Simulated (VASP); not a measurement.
# BaCd2P2 (P-3m1) in VASP: single point with LDA

Aim: the single point of BaCd2P2 with LDA.

Program: VASP 6.6.1. These are calculated values, not measurements. Logs are shortened: lines on timing, memory, paths and dates and some standing lists are left out, and cuts for length are marked.

**1. The structure**

The structure is trigonal, space group P-3m1 (No. 164). Conventional cell: a = 4.437 Å, b = 4.437 Å, c = 7.615 Å, α = 90.00°, β = 90.00°, γ = 120.00°. Ba (site symmetry -3m) is surrounded by 6 P at 3.28 Å. Around Cd (site symmetry 3m) lie 4 P at 2.68 to 2.76 Å. Around P (site symmetry 3m) lie 4 Cd at 2.68 to 2.76 Å.

The cell comes from a database or a generator and needn't be the stable form of this composition.

**2. Single point, LDA**

The input, INCAR:

```
PREC = Accurate
ENCUT = 520
EDIFF = 1E-6
ISMEAR = 0
SIGMA = 0.1
LREAL = F
LASPH = T
NELM = 100
ALGO = Normal
ISIF = 2
LWAVE = F
LCHARG = F
GGA = CA
NBANDS = 30
```

The input, KPOINTS:

```
regular mesh
0
Gamma
  6 6 4
```

The input, POSCAR:

```
BaCd2P2
1.0
    4.4372007001      0.0000000000      0.0000000000
   -2.2186003501      3.8427285280      0.0000000000
    0.0000000000      0.0000000000      7.6148527900
Ba Cd P
1 2 2
Direct
    0.0000000000      0.0000000000      0.0000000000
    0.6666666700      0.3333333300      0.3696880400
    0.3333333300      0.6666666700      0.6303119600
    0.6666666700      0.3333333300      0.7315714500
    0.3333333300      0.6666666700      0.2684285500
```

Potentials or basis: VASP PAW LDA potentials, release 64 (Ba_sv, Cd, P).

The run is started by

```console
> cat potpaw_LDA.64/Ba_sv/POTCAR potpaw_LDA.64/Cd/POTCAR potpaw_LDA.64/P/POTCAR > POTCAR
> mpirun -np 1 vasp_std > vasp.out
```

OUTCAR:

```text
PREC = Accurate
   ENCUT = 520
   EDIFF = 1E-6
   ISMEAR = 0
   LREAL = F
   LASPH = T
   NELM = 100
   ISIF = 2
   GGA = CA

 ion  position               nearest neighbor table
   1  0.000  0.000  0.000-   4 3.28   5 3.28   4 3.28   5 3.28   4 3.28   5 3.28   2 3.81   3 3.81
                             3 3.81   2 3.81   2 3.81   3 3.81
   2  0.667  0.333  0.370-   5 2.68   5 2.68   5 2.68   4 2.76   3 3.24   3 3.24   3 3.24   1 3.81
                             1 3.81   1 3.81
   3  0.333  0.667  0.630-   4 2.68   4 2.68   4 2.68   5 2.76   2 3.24   2 3.24   2 3.24   1 3.81
                             1 3.81   1 3.81
   4  0.667  0.333  0.732-   3 2.68   3 2.68   3 2.68   2 2.76   1 3.28   1 3.28   1 3.28
   5  0.333  0.667  0.268-   2 2.68   2 2.68   2 2.68   3 2.76   1 3.28   1 3.28   1 3.28

  LATTYP: Found a hexagonal cell.
 ALAT       =     4.4372007001
 C/A-ratio  =     1.7161389138

  Lattice vectors:

 A1 = (   4.4372007001,   0.0000000000,   0.0000000000)
 A2 = (  -2.2186003501,   3.8427285280,   0.0000000000)
 A3 = (   0.0000000000,   0.0000000000,   7.6148527900)

Analysis of symmetry for initial positions (statically):
=====================================================================
 Subroutine PRICEL returns:
 Original cell was already a primitive cell.

 Routine SETGRP: Setting up the symmetry group for a
 hexagonal supercell.

 Subroutine GETGRP returns: Found 12 space group operations
 (whereof 12 operations were pure point group operations)
 out of a pool of 24 trial point group operations.

The static configuration has the point symmetry D_3d.

Analysis of symmetry for dynamics (positions and initial velocities):
=====================================================================
 Subroutine PRICEL returns:
 Original cell was already a primitive cell.

 Routine SETGRP: Setting up the symmetry group for a
 hexagonal supercell.

 Subroutine GETGRP returns: Found 12 space group operations
 (whereof 12 operations were pure point group operations)
 out of a pool of 24 trial point group operations.

The dynamic configuration has the point symmetry D_3d.

 Subroutine INISYM returns: Found 12 space group operations
 (whereof 12 operations are pure point group operations),
 and found     1 'primitive' translations

----------------------------------------------------------------------------------------

                                     Primitive cell

  volume of cell :     129.8405

  direct lattice vectors                    reciprocal lattice vectors
     4.437200700  0.000000000  0.000000000     0.225367313  0.130115879  0.000000000
    -2.218600350  3.842728528  0.000000000     0.000000000  0.260231758  0.000000000
     0.000000000  0.000000000  7.614852790     0.000000000  0.000000000  0.131322302

  length of vectors
     4.437200700  4.437200700  7.614852790     0.260231758  0.260231758  0.131322302

  position of ions in fractional coordinates (direct lattice)
     0.000000000  0.000000000  0.000000000
     0.666666670  0.333333330  0.369688040
     0.333333330  0.666666670  0.630311960
     0.666666670  0.333333330  0.731571450
     0.333333330  0.666666670  0.268428550

  ion indices of the primitive-cell ions
   primitive index   ion index
                 1           1
                 2           2
                 3           3
                 4           4
                 5           5

----------------------------------------------------------------------------------------

 KPOINTS: regular mesh

Automatic generation of k-mesh.
 Grid dimensions read from file:
 generate k-points for:    6    6    4

 Generating k-lattice:

  Cartesian coordinates                     Fractional coordinates (reciprocal lattice)
     0.037561219  0.021685980  0.000000000     0.166666667  0.000000000  0.000000000
     0.000000000  0.043371960  0.000000000     0.000000000  0.166666667  0.000000000
     0.000000000  0.000000000  0.032830576     0.000000000  0.000000000  0.250000000

  Length of vectors
     0.043371960  0.043371960  0.032830576

  Shift w.r.t. Gamma in fractional coordinates (k-lattice)
     0.000000000  0.000000000  0.000000000

 Subroutine IBZKPT returns following result:
 ===========================================

 Found     24 irreducible k-points:

 Following reciprocal coordinates:
            Coordinates               Weight
  0.000000  0.000000  0.000000      1.000000
  0.166667  0.000000  0.000000      6.000000
  0.333333  0.000000  0.000000      6.000000
  0.500000  0.000000  0.000000      3.000000
  0.166667  0.166667  0.000000      6.000000
  0.333333  0.166667  0.000000     12.000000
[... 16 lines left out ...]
  0.333333  0.166667  0.500000     12.000000
  0.333333  0.333333  0.500000      2.000000
   k-points           NKPTS =     24   k-points in BZ     NKDIM =     24   number of bands    NBANDS=     30
   number of dos      NEDOS =    301   number of ions     NIONS =      5
   total plane-waves  NPLWV =  77760
   dimension x,y,z NGX =    36 NGY =   36 NGZ =   60
   dimension x,y,z NGXF=    72 NGYF=   72 NGZF=  120
   ions per type =               1   2   2
   NGX,Y,Z   is equivalent  to a cutoff of  13.49, 13.49, 13.10 a.u.
   NGXF,Y,Z  is equivalent  to a cutoff of  26.98, 26.98, 26.20 a.u.
 SYSTEM =  unknown system
   PREC   = accura    normal or accurate (medium, high low for compatibility)
   ISTART =      0    job   : 0-new  1-cont  2-samecut
   ICHARG =      2    charge: 1-file 2-atom 10-const
   ISPIN  =      1    spin polarized calculation?
   LNONCOLLINEAR =      F non collinear calculations
   LSORBIT =      F    spin-orbit coupling
   LASPH  =      T    aspherical Exc in radial PAW
   ENCUT  =  520.0 eV  38.22 Ry    6.18 a.u.   8.25  8.25 14.16*2*pi/ulx,y,z
   NELM   =    100;   NELMIN=  2; NELMDL= -5     # of ELM steps
   EDIFF  = 0.1E-05   stopping-criterion for ELM
   LREAL  =      F    real-space projection
   EDIFFG = 0.1E-04   stopping-criterion for IOM
   NSW    =      0    number of steps for IOM
   IBRION =     -1    ionic relax: 0-MD 1-quasi-New 2-CG
   NFREE  =      0    steps in history (QN), initial steepest desc. (CG)
   ISIF   =      2    stress and relaxation
   ISYM   =      2    0-nonsym 1-usesym 2-fastsym
   POTIM  = 0.5000    time-step for ionic-motion
   TEBEG  =    0.0;   TEEND  =   0.0 temperature during run
   PSTRESS=    0.0 pullay stress
   NELECT =      44.0000    total number of electrons
   NUPDOWN=      -1.0000    fix difference up-down
   EMIN   =  10.00;   EMAX   =-10.00  energy-range for DOS
   EFERMI =   0.00;   METHOD = LEGACY
   ISMEAR =     0;   SIGMA  =   0.10  broadening in eV -4-tet -1-fermi 0-gaus
   EFERMI_NEDOS =   21; number of points for ismear=-14 and -15
   IALGO  =     38    algorithm
   IMIX   =      4    mixing-type and parameters
     AMIX     =   0.40;   BMIX     =  1.00
     AMIX_MAG =   1.60;   BMIX_MAG =  1.00
  volume/ion in A,a.u.               =      25.97       175.24
  Fermi-wavevector in a.u.,A,eV,Ry     =   1.141359  2.156856 17.724317  1.302701
  Thomas-Fermi vector in A             =   2.278059
   LORBIT       =      0    0 simple, 1 ext, 2 COOP (PROOUT), +10 PAW based schemes
   GGA     = CA    functional components
   LHFCALC =     F    Hartree Fock is set to
   AEXX    =    0.0000 exact exchange contribution
   IVDW    =     0    specifies the selected vdW correction
   LEPSILON=     F    determine dielectric tensor
   LRPA    =     F    only Hartree local field effects (RPA)
 non-spin polarized calculation
 Gauss-broadening in eV      SIGMA  =   0.10
  energy-cutoff  :      520.00
  volume of cell :      129.84
 maximum number of plane-waves:      3522
 NGX is ok and might be reduce to    36
   NGX = 17   NGY = 17   NGZ = 29

 number of electron      44.0000004 magnetization

 Free energy of the ion-electron system (eV)
  ---------------------------------------------------
  ext. energy  EPLUGINS =         0.00000000
  ---------------------------------------------------
  free energy    TOTEN  =       -20.25687471 eV

  energy without entropy =      -20.25687281  energy(sigma->0) =      -20.25687376

 E-fermi :   3.1281     XC(G=0):  -9.8573

 val. band max:        2.8687396765   @ k =   0.0000   0.0000   0.0000
 cond. band min:       3.3836874175   @ k =   0.0000   0.0000   0.5000
 fundamental gap:      0.5149477410
 Fermi energy:         3.1281037171

 k-point     1 :       0.0000    0.0000    0.0000
  band No.  band energies     occupation
      1     -24.6099      2.00000
      2     -10.2073      2.00000
      3      -9.7080      2.00000
      4      -9.7080      2.00000
      5      -7.6509      2.00000
      6      -7.0331      2.00000
[... 22 lines left out ...]
     29       6.2560      0.00000
     30       7.5305      0.00000

 k-point     2 :       0.1667    0.0000    0.0000
  band No.  band energies     occupation
      1     -24.6011      2.00000
      2     -10.1460      2.00000
      3      -9.8816      2.00000
      4      -9.7370      2.00000
      5      -7.4645      2.00000
      6      -7.0615      2.00000
[... 22 lines left out ...]
     29       6.5501      0.00000
     30       7.5714      0.00000

 k-point     3 :       0.3333    0.0000    0.0000
  band No.  band energies     occupation
      1     -24.5833      2.00000
      2     -10.1858      2.00000
      3     -10.0053      2.00000
      4      -9.7936      2.00000
      5      -7.2261      2.00000
      6      -7.0731      2.00000
[... 22 lines left out ...]
     29       7.5370      0.00000
     30       8.2434      0.00000

 k-point     4 :       0.5000    0.0000    0.0000
  band No.  band energies     occupation
      1     -24.5743      2.00000
      2     -10.3145      2.00000
      3      -9.9363      2.00000
      4      -9.8215      2.00000
      5      -7.2431      2.00000
      6      -6.9871      2.00000
[... 616 lines left out ...]
     29       7.5188      0.00000
     30       7.9010      0.00000

 k-point    23 :       0.3333    0.1667    0.5000
  band No.  band energies     occupation
      1     -24.5743      2.00000
      2     -10.2293      2.00000
      3      -9.9521      2.00000
      4      -9.9029      2.00000
      5      -7.2022      2.00000
      6      -7.0536      2.00000
[... 22 lines left out ...]
     29       8.1944      0.00000
     30       8.4836      0.00000

 k-point    24 :       0.3333    0.3333    0.5000
  band No.  band energies     occupation
      1     -24.5699      2.00000
      2     -10.1162      2.00000
      3     -10.1162      2.00000
      4      -9.9103      2.00000
      5      -7.1079      2.00000
      6      -7.1079      2.00000
[... 22 lines left out ...]
     29       8.3288      0.00000
     30       8.3288      0.00000

------------------------ aborting loop because EDIFF is reached ----------------------------------------

  FORCE on cell =-STRESS in cart. coord.  units (eV):
  Direction    XX          YY          ZZ          XY          YZ          ZX
  --------------------------------------------------------------------------------------
  -------------------------------------------------------------------------------------
  Total       -3.1315960     -3.1315960     -3.1581157      0.0000000      0.0000000      0.0000000
  in kB      -38.6425718    -38.6425718    -38.9698136      0.0000000      0.0000000      0.0000000
  external PRESSURE =     -38.7516524 kB  Pullay stress =       0.0000000 kB

 VOLUME and BASIS-vectors are now :
 -----------------------------------------------------------------------------
  energy-cutoff  :      520.00
  volume of cell :      129.84
      direct lattice vectors                 reciprocal lattice vectors
     4.437200700  0.000000000  0.000000000     0.225367313  0.130115879  0.000000000
    -2.218600350  3.842728528  0.000000000     0.000000000  0.260231758  0.000000000
     0.000000000  0.000000000  7.614852790     0.000000000  0.000000000  0.131322302

 POSITION                                       TOTAL-FORCE (eV/Angst)
 -----------------------------------------------------------------------------------
      0.00000      0.00000      0.00000        -0.000000      0.000000      0.000000
      2.21860      1.28091      2.81512        -0.000000      0.000000      0.003726
     -0.00000      2.56182      4.79973         0.000000     -0.000000     -0.003726
      2.21860      1.28091      5.57081         0.000000     -0.000000     -0.073525
     -0.00000      2.56182      2.04404        -0.000000      0.000000      0.073525
 -----------------------------------------------------------------------------------
    total drift:                                0.000000      0.000000      0.000000

  FREE ENERGIE OF THE ION-ELECTRON SYSTEM (eV)
  ---------------------------------------------------
  free  energy   TOTEN  =       -20.2568747083 eV

  energy  without entropy=      -20.2568728149  energy(sigma->0) =      -20.25687376
```

Wall time 41 s (1 thread of Intel Xeon 6975P-C (Granite Rapids), shared host); peak memory 0.27 GiB.

What came out:

```yaml
Free_energy: -20.2569 eV
Pressure: -3.9 GPa
Largest_force: 0.074 eV/Å
Band_gap_on_the_k_mesh: 0.52 eV, indirect (least direct gap 0.53 eV)
```

Forces in eV/Å, atoms in the order of the input:
```
Ba   0.000  0.000  0.000
Cd   0.000  0.000  0.004
Cd   0.000  0.000 -0.004
P    0.000  0.000 -0.074
P    0.000  0.000  0.074
```

Caveat: spin-orbit coupling is left out, which moves the levels of the heavy elements. LDA gaps usually lie below the measured ones, often by a third to a half.
